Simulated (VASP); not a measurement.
# Gap, carriers and strain in CdCl2, part 4 of 11

Wanted: where the band edges of CdCl2 lie, how heavy the carriers are and how strain moves the gap. The start is a computed cell from the Materials Project.

VASP 6.6.1, plane waves and PAW; the level of theory is named at each step.

So far, least gap on mesh and path (eV): step 3 (bands on a dense mesh, LDA) 3.40; step 5 (bands with spin-orbit coupling, LDA, spin-orbit coupling) 3.40.

## Step 7: Dielectric tensor, Born charges and zone-centre modes

This step: LDA; plane waves and PAW (Cd, Cl) (VASP 6.6.1).

Perturbation theory gives the screening, the Born charges and the zone-centre modes; it wants a tight threshold.

INCAR

```
SYSTEM = CdCl2
PREC = Accurate
ENCUT = 400
EDIFF = 1E-08
NELM = 100
ISMEAR = 0
SIGMA = 0.02
LREAL = .FALSE.
ALGO = Normal
GGA = CA
NBANDS = 19
LORBIT = 11
LWAVE = .FALSE.
LCHARG = .FALSE.
KPAR = 4
IBRION = 8
LEPSILON = .TRUE.
```

POSCAR

```
CdCl2
1.0
    3.8576180000      0.0000000000      0.0000000000
    1.9161800000      3.3483750000      0.0000000000
    0.6446740000      0.4710960000      6.1654530000
Cd Cl
1 2
Direct
    0.5000000000      0.5000000000      0.0000000000
    0.8119801272      0.8019492621      0.2241240807
    0.1880198728      0.1980507379      0.7758759193
```

KPOINTS

```
Automatic mesh
0
Gamma
12 12 6
0 0 0
```

PAW data sets: Cd and Cl (LDA family, release 64).

Run with:

```sh
> mpirun -np 4 vasp_std
```

The program printed:

```text
[... set-up lines as in an earlier step ...]
 entering main loop
       N       E                     dE             d eps       ncg     rms          rms(c)
DAV:   1     0.157063071850E+03    0.15706E+03   -0.10980E+04 16640   0.996E+02
DAV:   2    -0.196725090671E+00   -0.15726E+03   -0.15271E+03 20112   0.267E+02
DAV:   3    -0.968888144289E+01   -0.94922E+01   -0.94612E+01 19350   0.674E+01
DAV:   4    -0.978967403889E+01   -0.10079E+00   -0.10076E+00 21513   0.726E+00
DAV:   5    -0.979108801715E+01   -0.14140E-02   -0.14139E-02 20731   0.815E-01    0.862E+00
DAV:   6    -0.925090583901E+01    0.54018E+00   -0.89727E-01 20803   0.135E+01    0.698E+00
DAV:   7    -0.920108585114E+01    0.49820E-01   -0.29959E-01 19828   0.427E+00    0.306E+00
DAV:   8    -0.919482280448E+01    0.62630E-02   -0.67650E-02 19190   0.303E+00    0.552E-01
DAV:   9    -0.919376644213E+01    0.10564E-02   -0.71891E-03 20009   0.123E+00    0.208E-01
DAV:  10    -0.919374520196E+01    0.21240E-04   -0.60817E-04 21397   0.170E-01    0.357E-02
DAV:  11    -0.919372989478E+01    0.15307E-04   -0.11383E-04 18506   0.135E-01    0.238E-02
DAV:  12    -0.919373446899E+01   -0.45742E-05   -0.16513E-05 18044   0.313E-02    0.530E-03
DAV:  13    -0.919373446785E+01    0.11482E-08   -0.14623E-06 21102   0.158E-02    0.217E-03
DAV:  14    -0.919373461665E+01   -0.14881E-06   -0.18787E-07 17801   0.294E-03    0.125E-03
DAV:  15    -0.919373460815E+01    0.85047E-08   -0.13196E-08 16615   0.137E-03
   1 F= -.91937346E+01 E0= -.91937346E+01  d E =-.110898E-28
 Linear response reoptimize wavefunctions to high precision
DAV:   1    -0.919373460726E+01    0.89085E-09   -0.18370E-08 18701   0.122E-03
DAV:   2    -0.919373460735E+01   -0.98680E-10   -0.98596E-10 10135   0.275E-04
 Linear response G [H, r] |phi>, progress :
  Direction:   1
       N       E                     dE             d eps       ncg     rms
RMM:   1    -0.111017550245E+03   -0.11102E+03    0.23849E+01 33537   0.824E+01
RMM:   2    -0.105314692515E+03    0.57029E+01   -0.83947E+00 28065   0.195E+01
RMM:   3    -0.105392213586E+03   -0.77521E-01   -0.19291E-01 28159   0.287E+00
RMM:   4    -0.105394929745E+03   -0.27162E-02   -0.38637E-03 29819   0.388E-01
RMM:   5    -0.105394987001E+03   -0.57256E-04   -0.17902E-04 30444   0.664E-02
RMM:   6    -0.105394989000E+03   -0.19993E-05   -0.62005E-05 30639   0.122E-02
RMM:   7    -0.105394989128E+03   -0.12794E-06   -0.58615E-05 30849   0.287E-03
RMM:   8    -0.105394989116E+03    0.11650E-07   -0.58165E-05 29594   0.115E-03
RMM:   9    -0.105394989127E+03   -0.10940E-07   -0.56405E-05 22702   0.848E-04
RMM:  10    -0.105394988343E+03    0.78428E-06   -0.43463E-05 18525   0.805E-04
RMM:  11    -0.105394987202E+03    0.11410E-05   -0.37040E-05 17855   0.802E-04
RMM:  12    -0.105394987132E+03    0.70151E-07   -0.79439E-05 17337   0.801E-04
 Linear response G [H, r] |phi>, progress :
  Direction:   2
       N       E                     dE             d eps       ncg     rms
RMM:   1    -0.110573080780E+03   -0.11057E+03    0.27700E+01 33670   0.824E+01
RMM:   2    -0.105313957563E+03    0.52591E+01   -0.83913E+00 28117   0.194E+01
RMM:   3    -0.105392890441E+03   -0.78933E-01   -0.19030E-01 28196   0.287E+00
RMM:   4    -0.105395590695E+03   -0.27003E-02   -0.37343E-03 29882   0.388E-01
RMM:   5    -0.105395644963E+03   -0.54267E-04   -0.13398E-04 30494   0.659E-02
RMM:   6    -0.105395646710E+03   -0.17472E-05   -0.19505E-05 30691   0.121E-02
RMM:   7    -0.105395646738E+03   -0.28338E-07   -0.15134E-05 30902   0.293E-03
RMM:   8    -0.105395646739E+03   -0.11392E-08   -0.14079E-05 29550   0.123E-03
RMM:   9    -0.105395646732E+03    0.73374E-08    0.42997E-06 22951   0.927E-04
RMM:  10    -0.105395646673E+03    0.59451E-07    0.12461E-05 18438   0.884E-04
RMM:  11    -0.105395646358E+03    0.31414E-06    0.51390E-06 17833   0.881E-04
RMM:  12    -0.105395646416E+03   -0.57120E-07   -0.27153E-05 17450   0.880E-04
 Linear response G [H, r] |phi>, progress :
  Direction:   3
       N       E                     dE             d eps       ncg     rms
RMM:   1    -0.113783246573E+03   -0.11378E+03   -0.12934E+00 32496   0.820E+01
RMM:   2    -0.105581393834E+03    0.82019E+01   -0.77512E+00 28396   0.192E+01
RMM:   3    -0.105665290602E+03   -0.83897E-01   -0.16072E-01 28394   0.264E+00
RMM:   4    -0.105667979769E+03   -0.26892E-02   -0.29908E-03 30068   0.352E-01
RMM:   5    -0.105668022419E+03   -0.42650E-04   -0.11939E-04 30542   0.603E-02
RMM:   6    -0.105668024356E+03   -0.19368E-05   -0.99261E-06 30792   0.115E-02
RMM:   7    -0.105668024397E+03   -0.41261E-07   -0.60476E-06 31070   0.286E-03
RMM:   8    -0.105668024388E+03    0.95440E-08   -0.56735E-06 29908   0.126E-03
RMM:   9    -0.105668024399E+03   -0.11622E-07   -0.73165E-06 22644   0.976E-04
RMM:  10    -0.105668024307E+03    0.92356E-07   -0.99345E-06 18918   0.935E-04
RMM:  11    -0.105668024096E+03    0.21066E-06   -0.62899E-07 18160   0.930E-04
RMM:  12    -0.105668024197E+03   -0.10089E-06    0.18394E-05 17752   0.929E-04
 Linear response to external field (no local field effect), progress :
  Direction:   1
       N       E                     dE             d eps       ncg     rms          rms(c)
RMM:   1    -0.621750777623E+00   -0.62175E+00   -0.22772E+00 31974   0.354E+00
RMM:   2    -0.643756478952E+00   -0.22006E-01   -0.12806E-02 28622   0.607E-01
RMM:   3    -0.644032014763E+00   -0.27554E-03   -0.25712E-04 28706   0.758E-02
RMM:   4    -0.644038180859E+00   -0.61661E-05   -0.71587E-06 29505   0.127E-02
RMM:   5    -0.644038327920E+00   -0.14706E-06   -0.30208E-07 29844   0.214E-03
RMM:   6    -0.644038332869E+00   -0.49486E-08   -0.43824E-08 25907   0.419E-04
 change of polarisation eV/A/(eV/A) component  1 :     1.288    -0.003     0.000
 dielectric tensor                  component  1 :     3.927    -0.008     0.000
 Linear response to external field (no local field effect), progress :
  Direction:   2
       N       E                     dE             d eps       ncg     rms          rms(c)
RMM:   1    -0.623554784451E+00   -0.62355E+00   -0.22924E+00 31974   0.353E+00
RMM:   2    -0.645716877357E+00   -0.22162E-01   -0.12633E-02 28773   0.607E-01
RMM:   3    -0.645972918683E+00   -0.25604E-03   -0.24765E-04 28839   0.750E-02
RMM:   4    -0.645978701099E+00   -0.57824E-05   -0.67500E-06 29534   0.125E-02
RMM:   5    -0.645978833356E+00   -0.13226E-06   -0.26080E-07 29941   0.211E-03
RMM:   6    -0.645978838286E+00   -0.49304E-08   -0.19097E-08 26085   0.418E-04
 change of polarisation eV/A/(eV/A) component  2 :    -0.003     1.292    -0.001
 dielectric tensor                  component  2 :    -0.008     3.936    -0.002
[...]
RMM:   5    -0.430973923439E+00    0.60825E-04   -0.12815E-06 27946   0.759E-03    0.320E-03
RMM:   6    -0.430994960759E+00   -0.21037E-04   -0.17642E-07 29898   0.263E-03    0.491E-04
RMM:   7    -0.430999110144E+00   -0.41494E-05   -0.15059E-08 30449   0.630E-04    0.116E-04
RMM:   8    -0.430998819608E+00    0.29054E-06   -0.49598E-09 30902   0.172E-04    0.379E-05
RMM:   9    -0.430999021643E+00   -0.20204E-06   -0.46178E-09 30710   0.679E-05    0.109E-05
RMM:  10    -0.430998966663E+00    0.54980E-07   -0.46220E-09 31060   0.374E-05    0.482E-06
RMM:  11    -0.430998985703E+00   -0.19040E-07   -0.46741E-09 30675   0.306E-05    0.173E-06
RMM:  12    -0.430998976838E+00    0.88654E-08   -0.44584E-09 27008   0.255E-05    0.175E-07
 first order change of Fermi-energy   0.84119E-02
 force on displaced ion       1 direction 1 :  -3.840  -0.028  -0.060
 Born effective charge ion    1 direction 1 :   2.660  -0.004  -0.004
 Linear response progress:
  Degree of freedom:   2/  6
       N       E                     dE             d eps       ncg     rms          rms(c)
RMM:   1    -0.432234089923E+00   -0.43223E+00   -0.20592E-01 28356   0.294E+00
RMM:   2    -0.432170583598E+00    0.63506E-04   -0.22871E-03 25690   0.328E-01    0.109E-01
RMM:   3    -0.431610602505E+00    0.55998E-03   -0.10005E-04 28893   0.651E-02    0.582E-02
RMM:   4    -0.431066977374E+00    0.54363E-03   -0.60061E-05 29732   0.492E-02    0.116E-02
RMM:   5    -0.431006608924E+00    0.60368E-04   -0.12782E-06 27929   0.758E-03    0.321E-03
RMM:   6    -0.431027523131E+00   -0.20914E-04   -0.17734E-07 29767   0.263E-03    0.492E-04
RMM:   7    -0.431031673878E+00   -0.41507E-05   -0.16379E-08 30256   0.639E-04    0.115E-04
RMM:   8    -0.431031379584E+00    0.29429E-06   -0.59471E-09 30683   0.173E-04    0.393E-05
RMM:   9    -0.431031579246E+00   -0.19966E-06   -0.56402E-09 30503   0.719E-05    0.112E-05
RMM:  10    -0.431031511001E+00    0.68244E-07   -0.56286E-09 30796   0.409E-05    0.450E-06
RMM:  11    -0.431031536193E+00   -0.25192E-07   -0.57208E-09 30688   0.316E-05    0.172E-06
RMM:  12    -0.431031525705E+00    0.10488E-07   -0.53882E-09 28238   0.272E-05    0.219E-07
RMM:  13    -0.431031524569E+00    0.11363E-08   -0.55099E-09 18042   0.255E-05    0.153E-07
 first order change of Fermi-energy  -0.20179E-01
 force on displaced ion       1 direction 2 :  -0.028  -3.801  -0.046
 Born effective charge ion    1 direction 2 :  -0.004   2.664  -0.003
 Linear response progress:
  Degree of freedom:   3/  6
       N       E                     dE             d eps       ncg     rms          rms(c)
RMM:   1    -0.444619377063E+00   -0.44462E+00   -0.20569E-01 29263   0.293E+00
RMM:   2    -0.444481475822E+00    0.13790E-03   -0.22820E-03 26178   0.332E-01    0.134E-01
RMM:   3    -0.443497877932E+00    0.98360E-03   -0.27982E-04 30609   0.877E-02    0.816E-02
RMM:   4    -0.442756517986E+00    0.74136E-03   -0.11109E-04 31059   0.548E-02    0.338E-02
RMM:   5    -0.442433201731E+00    0.32332E-03   -0.51789E-05 30717   0.378E-02    0.104E-02
RMM:   6    -0.442503935828E+00   -0.70734E-04   -0.30688E-06 30151   0.887E-03    0.126E-03
RMM:   7    -0.442505032186E+00   -0.10964E-05   -0.24744E-08 30922   0.131E-03    0.720E-04
RMM:   8    -0.442504470869E+00    0.56132E-06   -0.65199E-08 30179   0.651E-04    0.131E-04
RMM:   9    -0.442504913551E+00   -0.44268E-06    0.16697E-08 31078   0.160E-04    0.541E-05
RMM:  10    -0.442504978410E+00   -0.64859E-07   -0.56063E-09 30578   0.735E-05    0.734E-06
RMM:  11    -0.442504981244E+00   -0.28342E-08   -0.44193E-09 31192   0.323E-05    0.429E-06
 first order change of Fermi-energy  -0.12812E-02
 force on displaced ion       1 direction 3 :  -0.060  -0.046  -6.633
 Born effective charge ion    1 direction 3 :  -0.001  -0.000   1.336
 Linear response progress:
  Degree of freedom:   4/  6
       N       E                     dE             d eps       ncg     rms          rms(c)
RMM:   1    -0.186268560550E+00   -0.18627E+00    0.23538E-02 39618   0.241E+00
RMM:   2    -0.186371548474E+00   -0.10299E-03   -0.19640E-03 25950   0.317E-01    0.117E-01
RMM:   3    -0.186716129789E+00   -0.34458E-03   -0.78837E-05 27225   0.549E-02    0.647E-02
RMM:   4    -0.187091818038E+00   -0.37569E-03   -0.53544E-05 26950   0.368E-02    0.978E-03
RMM:   5    -0.187025540217E+00    0.66278E-04   -0.31171E-06 29469   0.972E-03    0.262E-03
RMM:   6    -0.187025556846E+00   -0.16629E-07   -0.67798E-08 30053   0.134E-03    0.135E-03
RMM:   7    -0.187036814673E+00   -0.11258E-04   -0.87173E-08 27521   0.989E-04    0.383E-04
RMM:   8    -0.187035433858E+00    0.13808E-05   -0.29518E-08 30330   0.253E-04    0.736E-05
RMM:   9    -0.187034618212E+00    0.81565E-06   -0.25364E-08 30258   0.124E-04    0.302E-05
RMM:  10    -0.187034753118E+00   -0.13491E-06   -0.55302E-08 30322   0.433E-05    0.105E-05
RMM:  11    -0.187034827217E+00   -0.74099E-07   -0.50693E-08 30585   0.324E-05    0.144E-06
RMM:  12    -0.187034823758E+00    0.34589E-08   -0.34042E-08 25053   0.254E-05    0.949E-07
 first order change of Fermi-energy   0.36006E+00
 force on displaced ion       2 direction 1 :  -2.067  -0.002  -0.009
 Born effective charge ion    2 direction 1 :  -1.330   0.002   0.002
 Linear response progress:
  Degree of freedom:   5/  6
       N       E                     dE             d eps       ncg     rms          rms(c)
RMM:   1    -0.186452884686E+00   -0.18645E+00    0.22210E-02 39614   0.241E+00
RMM:   2    -0.186412330411E+00    0.40554E-04   -0.21147E-03 26013   0.322E-01    0.117E-01
RMM:   3    -0.186756308640E+00   -0.34398E-03   -0.79239E-05 27396   0.555E-02    0.646E-02
RMM:   4    -0.187131391480E+00   -0.37508E-03   -0.53417E-05 26993   0.367E-02    0.976E-03
RMM:   5    -0.187065023530E+00    0.66368E-04   -0.31317E-06 29460   0.971E-03    0.267E-03
RMM:   6    -0.187065123561E+00   -0.10003E-06   -0.28951E-08 30035   0.136E-03    0.139E-03
RMM:   7    -0.187076531383E+00   -0.11408E-04   -0.54944E-08 27632   0.101E-03    0.398E-04
RMM:   8    -0.187075241709E+00    0.12897E-05    0.32839E-09 30366   0.258E-04    0.803E-05
RMM:   9    -0.187074384407E+00    0.85730E-06    0.32841E-09 30285   0.129E-04    0.326E-05
RMM:  10    -0.187074517733E+00   -0.13333E-06    0.28664E-09 30279   0.463E-05    0.875E-06
RMM:  11    -0.187074575532E+00   -0.57799E-07   -0.14255E-08 30718   0.345E-05    0.182E-06
RMM:  12    -0.187074574983E+00    0.54901E-09   -0.14077E-08 24440   0.281E-05    0.110E-06
 first order change of Fermi-energy   0.39489E+00
 force on displaced ion       2 direction 2 :  -0.001  -2.089   0.003
 Born effective charge ion    2 direction 2 :   0.002  -1.332   0.001
 Linear response progress:
  Degree of freedom:   6/  6
       N       E                     dE             d eps       ncg     rms          rms(c)
RMM:   1    -0.210549452959E+00   -0.21055E+00    0.10187E-02 38829   0.239E+00
RMM:   2    -0.209581475147E+00    0.96798E-03   -0.21516E-03 25829   0.327E-01    0.171E-01
RMM:   3    -0.209669724208E+00   -0.88249E-04   -0.13796E-04 28609   0.635E-02    0.914E-02
RMM:   4    -0.209809231605E+00   -0.13951E-03   -0.47215E-05 29704   0.304E-02    0.239E-02
RMM:   5    -0.209814275928E+00   -0.50443E-05   -0.44455E-06 29736   0.121E-02    0.603E-03
RMM:   6    -0.209791477580E+00    0.22798E-04   -0.33990E-07 29971   0.311E-03    0.203E-03
RMM:   7    -0.209791422475E+00    0.55104E-07   -0.92032E-08 30153   0.105E-03    0.452E-04
RMM:   8    -0.209792897088E+00   -0.14746E-05    0.82222E-09 30137   0.502E-04    0.193E-04
RMM:   9    -0.209792301250E+00    0.59584E-06    0.21657E-08 30528   0.173E-04    0.463E-05
RMM:  10    -0.209792257907E+00    0.43342E-07    0.18393E-08 31076   0.669E-05    0.110E-05
RMM:  11    -0.209792299926E+00   -0.42019E-07   -0.13614E-08 30994   0.417E-05    0.364E-06
RMM:  12    -0.209792305680E+00   -0.57543E-08   -0.77344E-11 29164   0.362E-05    0.936E-07
 first order change of Fermi-energy   0.38340E+00
 force on displaced ion       2 direction 3 :  -0.011   0.001  -4.685
 Born effective charge ion    2 direction 3 :   0.001   0.000  -0.668
 Born effective charges drift removed
 Linear response finished
```

Run time: 13 min. Hardware: 4 MPI ranks of Intel Xeon 6975P-C (Granite Rapids), shared host; peak memory 5.2 GiB; 53 min of CPU time.

(Part 4 of 11 ends here.)

[Lines on the potential files, build, host, timing and source positions are cut from VASP's logs without a mark.]

[Logs are printed without paths, hosts, clocks, repeated set-up lines and the standing remarks that a program may print on its own settings, such as how far it seeks lower states.]

[Hosts, paths, dates, database ids (printed as entryN), source tags and the programs' standing remarks are cut or masked in the printed files.]

[In band tables of VASP the shares of atoms and orbitals are scaled to a sum of 1 inside the atoms' spheres.]
